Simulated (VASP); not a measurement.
# CaHg (Pm-3m) in VASP: single point with r2SCAN

Aim: the single point of CaHg with r2SCAN.

All numbers are computed with VASP 6.6.1; they aren't measurements. Logs are shortened: lines on timing, memory, paths and dates and some standing lists are left out, and cuts for length are marked.

## 1. The cell of the first run

Symmetry: Pm-3m, No. 221, cubic system. The conventional cell has a = 3.755 Å, b = 3.755 Å, c = 3.755 Å, α = 90.00°, β = 90.00°, γ = 90.00°. Within 4.3 Å of Ca (site symmetry m-3m) lie 8 Hg at 3.25 Å and 6 Ca at 3.75 Å. Within 4.3 Å of Hg (site symmetry m-3m) lie 8 Ca at 3.25 Å and 6 Hg at 3.75 Å.

## 2. Single point, r2SCAN

File POSCAR:

```
CaHg
1.0
    3.7546546800      0.0000000000      0.0000000000
    0.0000000000      3.7546546800      0.0000000000
    0.0000000000      0.0000000000      3.7546546800
Ca Hg
1 1
Direct
    0.0000000000      0.0000000000      0.0000000000
    0.5000000000      0.5000000000      0.5000000000
```

File INCAR.step1:

```
PREC = Accurate
ENCUT = 520
ISMEAR = 0
SIGMA = 0.1
LREAL = False
LASPH = True
NELM = 80
NBANDS = 18
GGA = PE
ALGO = Normal
EDIFF = 1E-4
LWAVE = True
LCHARG = False
```

File INCAR.step2:

```
PREC = Accurate
ENCUT = 520
EDIFF = 1E-6
ISMEAR = 0
SIGMA = 0.1
LREAL = False
LASPH = True
NELM = 80
ALGO = Normal
ISIF = 2
LWAVE = False
LCHARG = False
METAGGA = R2SCAN
LMIXTAU = True
NBANDS = 18
ISTART = 1
```

File KPOINTS:

```
Automatic mesh
0
Gamma
  6 6 6
```

Potentials or basis: VASP PAW PBE potentials, release 64 (Ca_sv, Hg).

The run is started by

```
$ cat potpaw_PBE.64/Ca_sv/POTCAR potpaw_PBE.64/Hg/POTCAR > POTCAR
$ cp INCAR.step1 INCAR
$ mpirun -np 1 vasp_std > vasp.out
$ cp INCAR.step2 INCAR
$ mpirun -np 1 vasp_std > vasp.out
```

OUTCAR:

```text
PREC = Accurate
   ENCUT = 520
   EDIFF = 1E-6
   ISMEAR = 0
   LREAL = False
   LASPH = True
   NELM = 80
   ISIF = 2
   METAGGA = R2SCAN
   ISTART = 1

 ion  position               nearest neighbor table
   1  0.000  0.000  0.000-   2 3.25   2 3.25   2 3.25   2 3.25   2 3.25   2 3.25   2 3.25   2 3.25

   2  0.500  0.500  0.500-   1 3.25   1 3.25   1 3.25   1 3.25   1 3.25   1 3.25   1 3.25   1 3.25

  LATTYP: Found a simple cubic cell.
 ALAT       =     3.7546546800

  Lattice vectors:

 A1 = (   3.7546546800,   0.0000000000,   0.0000000000)
 A2 = (   0.0000000000,   3.7546546800,   0.0000000000)
 A3 = (   0.0000000000,   0.0000000000,   3.7546546800)

Analysis of symmetry for initial positions (statically):
=====================================================================
 Subroutine PRICEL returns:
 Original cell was already a primitive cell.

 Routine SETGRP: Setting up the symmetry group for a
 simple cubic supercell.

 Subroutine GETGRP returns: Found 48 space group operations
 (whereof 48 operations were pure point group operations)
 out of a pool of 48 trial point group operations.

The static configuration has the point symmetry O_h .

Analysis of symmetry for dynamics (positions and initial velocities):
=====================================================================
 Subroutine PRICEL returns:
 Original cell was already a primitive cell.

 Routine SETGRP: Setting up the symmetry group for a
 simple cubic supercell.

 Subroutine GETGRP returns: Found 48 space group operations
 (whereof 48 operations were pure point group operations)
 out of a pool of 48 trial point group operations.

The dynamic configuration has the point symmetry O_h .

 Subroutine INISYM returns: Found 48 space group operations
 (whereof 48 operations are pure point group operations),
 and found     1 'primitive' translations

----------------------------------------------------------------------------------------

                                     Primitive cell

  volume of cell :      52.9310

  direct lattice vectors                    reciprocal lattice vectors
     3.754654680  0.000000000  0.000000000     0.266336078  0.000000000  0.000000000
     0.000000000  3.754654680  0.000000000     0.000000000  0.266336078  0.000000000
     0.000000000  0.000000000  3.754654680     0.000000000  0.000000000  0.266336078

  length of vectors
     3.754654680  3.754654680  3.754654680     0.266336078  0.266336078  0.266336078

[... 74 lines left out ...]
   NELM   =     80;   NELMIN=  2; NELMDL=  0     # of ELM steps
   EDIFF  = 0.1E-05   stopping-criterion for ELM
   LREAL  =      F    real-space projection
   EDIFFG = 0.1E-04   stopping-criterion for IOM
   NSW    =      0    number of steps for IOM
   IBRION =     -1    ionic relax: 0-MD 1-quasi-New 2-CG
   NFREE  =      0    steps in history (QN), initial steepest desc. (CG)
   ISIF   =      2    stress and relaxation
   ISYM   =      2    0-nonsym 1-usesym 2-fastsym
   POTIM  = 0.5000    time-step for ionic-motion
   TEBEG  =    0.0;   TEEND  =   0.0 temperature during run
   PSTRESS=    0.0 pullay stress
   NELECT =      22.0000    total number of electrons
   NUPDOWN=      -1.0000    fix difference up-down
   EMIN   =  10.00;   EMAX   =-10.00  energy-range for DOS
   EFERMI =   0.00;   METHOD = LEGACY
   ISMEAR =     0;   SIGMA  =   0.10  broadening in eV -4-tet -1-fermi 0-gaus
   EFERMI_NEDOS =   21; number of points for ismear=-14 and -15
   IALGO  =     38    algorithm
   IMIX   =      4    mixing-type and parameters
     AMIX     =   0.40;   BMIX     =  1.00
     AMIX_MAG =   1.60;   BMIX_MAG =  1.00
  volume/ion in A,a.u.               =      26.47       178.60
  Fermi-wavevector in a.u.,A,eV,Ry     =   1.221741  2.308755 20.308742  1.492650
  Thomas-Fermi vector in A             =   2.356912
   LORBIT       =      0    0 simple, 1 ext, 2 COOP (PROOUT), +10 PAW based schemes
   METAGGA = R2SCAN    functional components
   LHFCALC =     F    Hartree Fock is set to
   AEXX    =    0.0000 exact exchange contribution
   IVDW    =     0    specifies the selected vdW correction
   LEPSILON=     F    determine dielectric tensor
   LRPA    =     F    only Hartree local field effects (RPA)
 non-spin polarized calculation
 Gauss-broadening in eV      SIGMA  =   0.10
  energy-cutoff  :      520.00
  volume of cell :       52.93
 maximum number of plane-waves:      1452
 NGX is ok and might be reduce to    28
   NGX = 13   NGY = 13   NGZ = 13

 number of electron      22.0000000 magnetization

 Free energy of the ion-electron system (eV)
  ---------------------------------------------------
  ext. energy  EPLUGINS =         0.00000000
  ---------------------------------------------------
  free energy    TOTEN  =       -57.55963090 eV

  energy without entropy =      -57.54216271  energy(sigma->0) =      -57.55089681

 E-fermi :   3.2896     XC(G=0): -10.4304

 val. band max:        3.2007940124   @ k =   0.3333   0.3333   0.1667
 cond. band min:       3.2946095304   @ k =   0.5000   0.3333   0.3333
 fundamental gap:      0.0938155180
 Fermi energy:         3.2896495108

 k-point     1 :       0.0000    0.0000    0.0000
  band No.  band energies     occupation
      1     -39.8714      2.00000
      2     -19.9624      2.00000
      3     -19.9624      2.00000
      4     -19.9624      2.00000
      5      -4.6274      2.00000
      6      -4.6274      2.00000
[... 397 lines left out ...]
      5      -4.4692      2.00000
      6      -4.4692      2.00000
[... 10 lines left out ...]
     17       8.8241      0.00000
     18       8.8241      0.00000

------------------------ aborting loop because EDIFF is reached ----------------------------------------

  FORCE on cell =-STRESS in cart. coord.  units (eV):
  Direction    XX          YY          ZZ          XY          YZ          ZX
  --------------------------------------------------------------------------------------
  -------------------------------------------------------------------------------------
  Total        0.2052399      0.2052399      0.2052399      0.0000000      0.0000000      0.0000000
  in kB        6.2124414      6.2124414      6.2124414      0.0000000      0.0000000      0.0000000
  external PRESSURE =       6.2124414 kB  Pullay stress =       0.0000000 kB

 VOLUME and BASIS-vectors are now :
 -----------------------------------------------------------------------------
  energy-cutoff  :      520.00
  volume of cell :       52.93
      direct lattice vectors                 reciprocal lattice vectors
     3.754654680  0.000000000  0.000000000     0.266336078  0.000000000  0.000000000
     0.000000000  3.754654680  0.000000000     0.000000000  0.266336078  0.000000000
     0.000000000  0.000000000  3.754654680     0.000000000  0.000000000  0.266336078

 POSITION                                       TOTAL-FORCE (eV/Angst)
 -----------------------------------------------------------------------------------
      0.00000      0.00000      0.00000         0.000000      0.000000      0.000000
      1.87733      1.87733      1.87733         0.000000      0.000000      0.000000
 -----------------------------------------------------------------------------------
    total drift:                                0.000000      0.000000      0.000000

  FREE ENERGIE OF THE ION-ELECTRON SYSTEM (eV)
  ---------------------------------------------------
  free  energy   TOTEN  =       -57.5596308994 eV

  energy  without entropy=      -57.5421627109  energy(sigma->0) =      -57.55089681
```

OUTCAR.step1:

```text
PREC = Accurate
   ENCUT = 520
   ISMEAR = 0
   LREAL = False
   LASPH = True
[... 636 lines left out ...]
      0.00000      0.00000      0.00000         0.000000      0.000000      0.000000
      1.87733      1.87733      1.87733         0.000000      0.000000      0.000000
 -----------------------------------------------------------------------------------
    total drift:                                0.000000      0.000000      0.000000

  FREE ENERGIE OF THE ION-ELECTRON SYSTEM (eV)
  ---------------------------------------------------
  free  energy   TOTEN  =        -3.1991441479 eV

  energy  without entropy=       -3.1846901570  energy(sigma->0) =       -3.19191715
```

Run time: 1.7 min. Hardware: 1 thread of Intel Xeon 8259CL, shared host; peak memory 0.17 GiB.

What came out:

* Free energy: -57.5596 eV
* Pressure: 0.6 GPa
* Band gap on the k mesh: zero (bands 11 and 12 overlap by 2.83 eV)

Levels at points of the mesh, in eV from the Fermi level:
| k point | band 8 | band 9 | band 10 | band 11 | band 12 | band 13 | band 14 | band 15 |
| --- | --- | --- | --- | --- | --- | --- | --- | --- |
| (0.00, 0.00, 0.00) | -7.39 | -7.39 | -7.39 | 2.06 | 2.06 | 4.65 | 4.65 | 4.65 |
| (0.50, 0.00, 0.00) | -7.54 | -7.36 | -5.22 | -2.85 | 2.03 | 2.51 | 2.51 | 4.67 |
| (0.50, 0.50, 0.00) | -7.59 | -7.08 | -4.18 | -0.55 | -0.55 | 2.01 | 4.08 | 4.08 |
| (0.50, 0.50, 0.50) | -7.06 | -7.06 | -1.93 | -0.77 | -0.77 | -0.77 | 5.46 | 5.46 |

Caveat: the PAW data sets were made with another functional, which shifts forces and pressure a little; spin-orbit coupling is left out, which moves the levels of the heavy elements.
